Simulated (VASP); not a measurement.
# MgSi11N15 (a cell with a defect) in VASP: settings compared, part 2 of 2

VASP 6.6.1.

### Step 4. Single point, r2SCAN

File POSCAR:

```
MgSi11N15
1.0
    7.6633883346      0.0000000000      0.0000000000
   -3.8316941673      6.6366889768      0.0000000000
    0.0000000000      0.0000000000      5.8522779955
Si N Mg
11 15 1
Direct
    0.2304281122      0.8237692148      0.3768621142
    0.3900316166      0.2282024459      0.1268930723
    0.8198350972      0.5881831612      0.1260361321
    0.1774779070      0.4060047012      0.3695700562
    0.5915668646      0.7658036545      0.3745645737
    0.7658479364      0.1759883869      0.1258905888
    0.2301015954      0.8235940650      0.8715479564
    0.8295467889      0.5852650434      0.6251841000
    0.1786180596      0.4068826814      0.8793019884
    0.5916356569      0.7664845140      0.8737506513
    0.7755539462      0.1842194121      0.6246949108
    0.3346257623      0.6669466322      0.3673144655
    0.6566920258      0.3278744621      0.1289344724
    0.9657680359      0.6608042120      0.3712090152
    0.2934552191      0.9651796132      0.1243968733
    0.6793381020      0.7108897576      0.1241418323
    0.3259494280      0.3060102660      0.3614763052
    0.0236067901      0.3371674289      0.1237126437
    0.7018655457      0.0319242181      0.3782504948
    0.3348304834      0.6675759241      0.8760334891
    0.9649889758      0.6605236876      0.8801658936
    0.2916541564      0.9507195340      0.6244915026
    0.6729556888      0.6957993249      0.6247225262
    0.3321386680      0.3120534653      0.8923831117
    0.0345395641      0.3368594599      0.6249493448
    0.7000188228      0.0333059385      0.8725361141
    0.4365690964      0.2467773240      0.6260195885
```

File INCAR.step1:

```
SYSTEM = MgSi11N15
ALGO = Normal
EDIFF = 1E-5
ENCUT = 580
GGA = PE
GGA_COMPAT = .FALSE.
ISMEAR = -1
LASPH = .TRUE.
LCHARG = .FALSE.
LREAL = .FALSE.
LWAVE = .TRUE.
NBANDS = 80
NELECT = 122.0
NELM = 120
PREC = Accurate
SIGMA = 0.01
```

File INCAR.step2:

```
SYSTEM = MgSi11N15
ALGO = Normal
EDIFF = 1E-6
ENCUT = 580
GGA_COMPAT = .FALSE.
ISIF = 2
ISMEAR = -1
ISTART = 1
LASPH = .TRUE.
LCHARG = .FALSE.
LMIXTAU = .TRUE.
LREAL = .FALSE.
LWAVE = .FALSE.
METAGGA = R2SCAN
NBANDS = 80
NELECT = 122.0
NELM = 120
PREC = Accurate
SIGMA = 0.01
```

File KPOINTS:

```
Automatic mesh
0
Gamma
  1 1 1
  0.25 0.25 0.25
```

Potentials or basis: VASP PAW PBE potentials, release 64 (Si, N, Mg).

On the command line:

```
$ cat potpaw_PBE.64/Si/POTCAR potpaw_PBE.64/N/POTCAR potpaw_PBE.64/Mg/POTCAR > POTCAR
$ cp INCAR.step1 INCAR
$ mpirun -np 1 vasp_std > vasp.out
$ cp INCAR.step2 INCAR
$ mpirun -np 1 vasp_std > vasp.out
```

OUTCAR:

```text
SYSTEM = MgSi11N15
   EDIFF = 1E-6
   ENCUT = 580
   ISIF = 2
   ISMEAR = -1
   ISTART = 1
   LASPH = .TRUE.
   LREAL = .FALSE.
   METAGGA = R2SCAN
   NELECT = 122.0
   NELM = 120
   PREC = Accurate

 ion  position               nearest neighbor table
   1  0.230  0.824  0.377-  22 1.68  12 1.74  15 1.75  14 1.77   7 2.90   7 2.96   5 3.01   4 3.02
                             8 3.05   2 3.07   3 3.10  27 3.16
   2  0.390  0.228  0.127-  17 1.67  24 1.67  15 1.77  13 1.79  27 2.94  27 2.95   4 2.96   9 2.97
                             3 3.06   1 3.07   7 3.09   6 3.10
   3  0.820  0.588  0.126-  14 1.73  21 1.73  13 1.75  16 1.75   8 2.92   8 2.93   6 2.97   2 3.06
                             5 3.07  10 3.08   1 3.10   7 3.11
   4  0.177  0.406  0.370-  17 1.66  12 1.74  18 1.77  25 1.77   9 2.87   2 2.96   9 2.98   5 2.99
                             1 3.02  11 3.06   6 3.09  27 3.18
   5  0.592  0.766  0.375-  12 1.72  16 1.75  19 1.77  23 1.78  10 2.92  10 2.93   4 2.99   1 3.01
                             3 3.07   6 3.10  11 3.15   8 3.15
   6  0.766  0.176  0.126-  18 1.73  13 1.74  26 1.76  19 1.76  11 2.92  11 2.93   3 2.97   4 3.09
                             5 3.10   2 3.10  10 3.10   9 3.10
   7  0.230  0.824  0.872-  22 1.67  20 1.74  15 1.75  21 1.78   1 2.90   1 2.96  10 3.01   9 3.02
                             8 3.04   2 3.09   3 3.11  27 3.16
   8  0.830  0.585  0.625-  14 1.74  21 1.74  23 1.78  27 2.83  11 2.89   3 2.92   3 2.93   7 3.04
                             1 3.05  10 3.15   5 3.15
   9  0.179  0.407  0.879-  24 1.67  20 1.74  18 1.76  25 1.77   4 2.87   2 2.97  10 2.98   4 2.98
[... 8 lines left out ...]
  15  0.293  0.965  0.124-   1 1.75   7 1.75   2 1.77
  16  0.679  0.711  0.124-   3 1.75   5 1.75  10 1.75
  17  0.326  0.306  0.361-   4 1.66   2 1.67  27 1.93
  18  0.024  0.337  0.124-   6 1.73   9 1.76   4 1.77
  19  0.702  0.032  0.378-   6 1.76  11 1.76   5 1.77
  20  0.335  0.668  0.876-  10 1.72   9 1.74   7 1.74
  21  0.965  0.661  0.880-   3 1.73   8 1.74   7 1.78
  22  0.292  0.951  0.624-   7 1.67   1 1.68  27 1.97
  23  0.673  0.696  0.625-  10 1.77   5 1.78   8 1.78
  24  0.332  0.312  0.892-   9 1.67   2 1.67  27 1.93
  25  0.035  0.337  0.625-  11 1.73   9 1.77   4 1.77
  26  0.700  0.033  0.873-   6 1.76  11 1.76  10 1.78
  27  0.437  0.247  0.626-  17 1.93  24 1.93  22 1.97   8 2.83  11 2.87   2 2.94   2 2.95   7 3.16
                             1 3.16   9 3.17   4 3.18

  LATTYP: Found a hexagonal cell.
 ALAT       =     7.6633883346
 C/A-ratio  =     0.7636671587

  Lattice vectors:

 A1 = (   7.6633883346,   0.0000000000,   0.0000000000)
 A2 = (  -3.8316941673,   6.6366889768,   0.0000000000)
 A3 = (   0.0000000000,   0.0000000000,   5.8522779955)

Analysis of symmetry for initial positions (statically):
=====================================================================
 Subroutine PRICEL returns:
 Original cell was already a primitive cell.

 Routine SETGRP: Setting up the symmetry group for a
 hexagonal supercell.

 Subroutine GETGRP returns: Found  1 space group operations
 (whereof  1 operations were pure point group operations)
 out of a pool of 24 trial point group operations.

The static configuration has the point symmetry C_1 .

Analysis of symmetry for dynamics (positions and initial velocities):
=====================================================================
 Subroutine PRICEL returns:
 Original cell was already a primitive cell.
[... 117 lines left out ...]
  0.500000  0.250000  0.250000      2.000000
 -0.250000 -0.250000  0.250000      2.000000
  0.250000  0.500000  0.250000      2.000000
  0.500000 -0.250000  0.250000      2.000000
   k-points           NKPTS =      6   k-points in BZ     NKDIM =      6   number of bands    NBANDS=     80
   number of dos      NEDOS =    301   number of ions     NIONS =     27
   total plane-waves  NPLWV = 172800
   dimension x,y,z NGX =    60 NGY =   60 NGZ =   48
   dimension x,y,z NGXF=   120 NGYF=  120 NGZF=   96
   ions per type =              11  15   1
   NGX,Y,Z   is equivalent  to a cutoff of  13.02, 13.02, 13.64 a.u.
   NGXF,Y,Z  is equivalent  to a cutoff of  26.03, 26.03, 27.27 a.u.
 SYSTEM =  MgSi11N15
   PREC   = accura    normal or accurate (medium, high low for compatibility)
   ISTART =      1    job   : 0-new  1-cont  2-samecut
   ICHARG =      0    charge: 1-file 2-atom 10-const
   ISPIN  =      1    spin polarized calculation?
   LNONCOLLINEAR =      F non collinear calculations
   LSORBIT =      F    spin-orbit coupling
   LASPH  =      T    aspherical Exc in radial PAW
   ENCUT  =  580.0 eV  42.63 Ry    6.53 a.u.  15.05 15.05 11.49*2*pi/ulx,y,z
   NELM   =    120;   NELMIN=  2; NELMDL=  0     # of ELM steps
   EDIFF  = 0.1E-05   stopping-criterion for ELM
   LREAL  =      F    real-space projection
   EDIFFG = 0.1E-04   stopping-criterion for IOM
   NSW    =      0    number of steps for IOM
   IBRION =     -1    ionic relax: 0-MD 1-quasi-New 2-CG
   NFREE  =      0    steps in history (QN), initial steepest desc. (CG)
   ISIF   =      2    stress and relaxation
   ISYM   =      2    0-nonsym 1-usesym 2-fastsym
   POTIM  = 0.5000    time-step for ionic-motion
   TEBEG  =    0.0;   TEEND  =   0.0 temperature during run
   PSTRESS=    0.0 pullay stress
   NELECT =     122.0000    total number of electrons
   NUPDOWN=      -1.0000    fix difference up-down
   EMIN   =  10.00;   EMAX   =-10.00  energy-range for DOS
   EFERMI =   0.00;   METHOD = LEGACY
   ISMEAR =    -1;   SIGMA  =   0.01  broadening in eV -4-tet -1-fermi 0-gaus
   EFERMI_NEDOS =   21; number of points for ismear=-14 and -15
   IALGO  =     38    algorithm
   IMIX   =      4    mixing-type and parameters
     AMIX     =   0.40;   BMIX     =  1.00
     AMIX_MAG =   1.60;   BMIX_MAG =  1.00
  volume/ion in A,a.u.               =      11.02        74.39
  Fermi-wavevector in a.u.,A,eV,Ry     =   1.216081  2.298059 20.121003  1.478852
  Thomas-Fermi vector in A             =   2.351446
   LORBIT       =      0    0 simple, 1 ext, 2 COOP (PROOUT), +10 PAW based schemes
   METAGGA = R2SCAN    functional components
   LHFCALC =     F    Hartree Fock is set to
   AEXX    =    0.0000 exact exchange contribution
   IVDW    =     0    specifies the selected vdW correction
   LEPSILON=     F    determine dielectric tensor
   LRPA    =     F    only Hartree local field effects (RPA)
 non-spin polarized calculation
  energy-cutoff  :      580.00
  volume of cell :      297.64
 maximum number of plane-waves:      9440
   NGX = 31   NGY = 31   NGZ = 23

 number of electron     121.9999999 magnetization

 Free energy of the ion-electron system (eV)
  ---------------------------------------------------
  ext. energy  EPLUGINS =         0.00000000
  ---------------------------------------------------
  free energy    TOTEN  =      -262.13345511 eV

  energy without entropy =     -262.13345511  energy(sigma->0) =     -262.13345511

 E-fermi :   6.0612     XC(G=0): -11.1367

 val. band max:        5.7932733365   @ k =  -0.2500  -0.2500   0.2500
 cond. band min:       8.7844852273   @ k =  -0.2500  -0.2500   0.2500
 fundamental gap:      2.9912118909
 Fermi energy:         6.0611937109

 k-point     1 :       0.2500    0.2500    0.2500
  band No.  band energies     occupation
      1     -12.5561      2.00000
      2     -12.1405      2.00000
      3     -11.7052      2.00000
      4     -11.3028      2.00000
      5     -11.0222      2.00000
      6     -10.8209      2.00000
[... 445 lines left out ...]
     72      12.7776      0.00000
     73      12.9231      0.00000
 [bands above 73 left out]

------------------------ aborting loop because EDIFF is reached ----------------------------------------

  FORCE on cell =-STRESS in cart. coord.  units (eV):
  Direction    XX          YY          ZZ          XY          YZ          ZX
  --------------------------------------------------------------------------------------
  -------------------------------------------------------------------------------------
  Total        7.3676325      2.7532221      7.7389982     -0.7019562      0.0039816      0.0826053
  in kB       39.6589570     14.8202176     41.6579679     -3.7785342      0.0214324      0.4446533
  external PRESSURE =      32.0457142 kB  Pullay stress =       0.0000000 kB

 VOLUME and BASIS-vectors are now :
 -----------------------------------------------------------------------------
  energy-cutoff  :      580.00
  volume of cell :      297.64
      direct lattice vectors                 reciprocal lattice vectors
     7.663388335  0.000000000  0.000000000     0.130490581  0.075338772  0.000000000
    -3.831694167  6.636688977  0.000000000     0.000000000  0.150677545  0.000000000
     0.000000000  0.000000000  5.852277995     0.000000000  0.000000000  0.170873633

 POSITION                                       TOTAL-FORCE (eV/Angst)
 -----------------------------------------------------------------------------------
     -1.39057      5.46710      2.20550         0.006107     -0.063067      0.052581
      2.11456      1.51451      0.74261        -0.148213      0.153012     -0.075935
      4.02898      3.90359      0.73760        -0.065388      0.027602     -0.057435
     -0.19560      2.69453      2.16283         0.103826     -0.008828      0.037042
      1.59908      5.08240      2.19206         0.026667      0.029600      0.019956
      5.19466      1.16798      0.73675         0.126107      0.093035     -0.067008
[... 19 lines left out ...]
      5.23690      0.22104      5.10632         0.039503      0.024721      0.150122
      2.40002      1.63778      3.66364        -0.183678     -0.091853      0.032819
 -----------------------------------------------------------------------------------
    total drift:                               -0.000463     -0.009383     -0.003699

  FREE ENERGIE OF THE ION-ELECTRON SYSTEM (eV)
  ---------------------------------------------------
  free  energy   TOTEN  =      -262.1334551128 eV

  energy  without entropy=     -262.1334551128  energy(sigma->0) =     -262.13345511
```

It took 16 min on 1 thread of Intel Xeon 6975P-C (Granite Rapids), shared host; peak memory 0.51 GiB.

What came out:

```yaml
Free_energy: -262.1335 eV
Largest_force: 0.395 eV/Å
```

Forces on the atoms (eV/Å):
```
Si   0.006 -0.063  0.053
Si  -0.148  0.153 -0.076
Si  -0.065  0.028 -0.057
Si   0.104 -0.009  0.037
Si   0.027  0.030  0.020
Si   0.126  0.093 -0.067
Si  -0.015 -0.052  0.028
Si   0.119  0.270  0.064
Si   0.177 -0.049 -0.044
Si   0.017  0.040  0.035
Si   0.379 -0.064  0.093
N   -0.035  0.016  0.102
N    0.128  0.072 -0.047
N   -0.062 -0.033  0.203
N    0.004 -0.148 -0.002
N   -0.069 -0.059  0.061
N    0.003  0.058 -0.350
N   -0.071 -0.128  0.095
N   -0.084  0.181 -0.225
N   -0.051  0.003  0.093
N    0.010 -0.020 -0.310
N    0.038 -0.148 -0.045
N   -0.174  0.008 -0.063
N   -0.138 -0.053  0.239
N   -0.078 -0.059 -0.018
N    0.040  0.025  0.150
Mg  -0.184 -0.092  0.033
```

Caveat: the k points lie up to 1.07 Å⁻¹ apart; the cell carries a net charge on a neutralising background, which shifts energy and pressure; the cell is charged against a uniform background, so pressure and absolute levels hang on convention; the PAW data sets were made with another functional, which shifts forces and pressure a little.
